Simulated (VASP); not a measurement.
Energy against volume of CdTe (zinc blende). Computed with vdW-DF2, VASP's PBE PAW potentials (set 64) (plane waves; VASP 6.6.1).

```csv
V (Å³/atom),E (eV/atom)
37.130,0.38226
38.316,0.37110
39.501,0.36764
40.686,0.37054
41.871,0.37876
```

Question: Fit a third-order Birch-Murnaghan equation of state.

Answer: 
The volume per atom is 39.52 Å^3/atom and the bulk modulus is 28.6 GPa. The pressure derivative of the bulk modulus is 5.18 and the lattice constant a is 681.2 pm.

Measured: bulk modulus 43.7 GPa (computed value off by -34.5 %), as given by Elmahjoubi et al., (2023), arXiv:2303.01780; a 6.480 Å (computed value off by +5.1 %), as given by M J Lucero et al., Journal of Physics Condensed Matter (2012), arXiv:1111.4515. The calculation is for a static lattice, while the measured bulk modulus, a hold thermal and zero-point effects, which are part of the difference.

The compound is CdTe in the zinc blende structure. It was relaxed first, which changed the volume by +16 %.
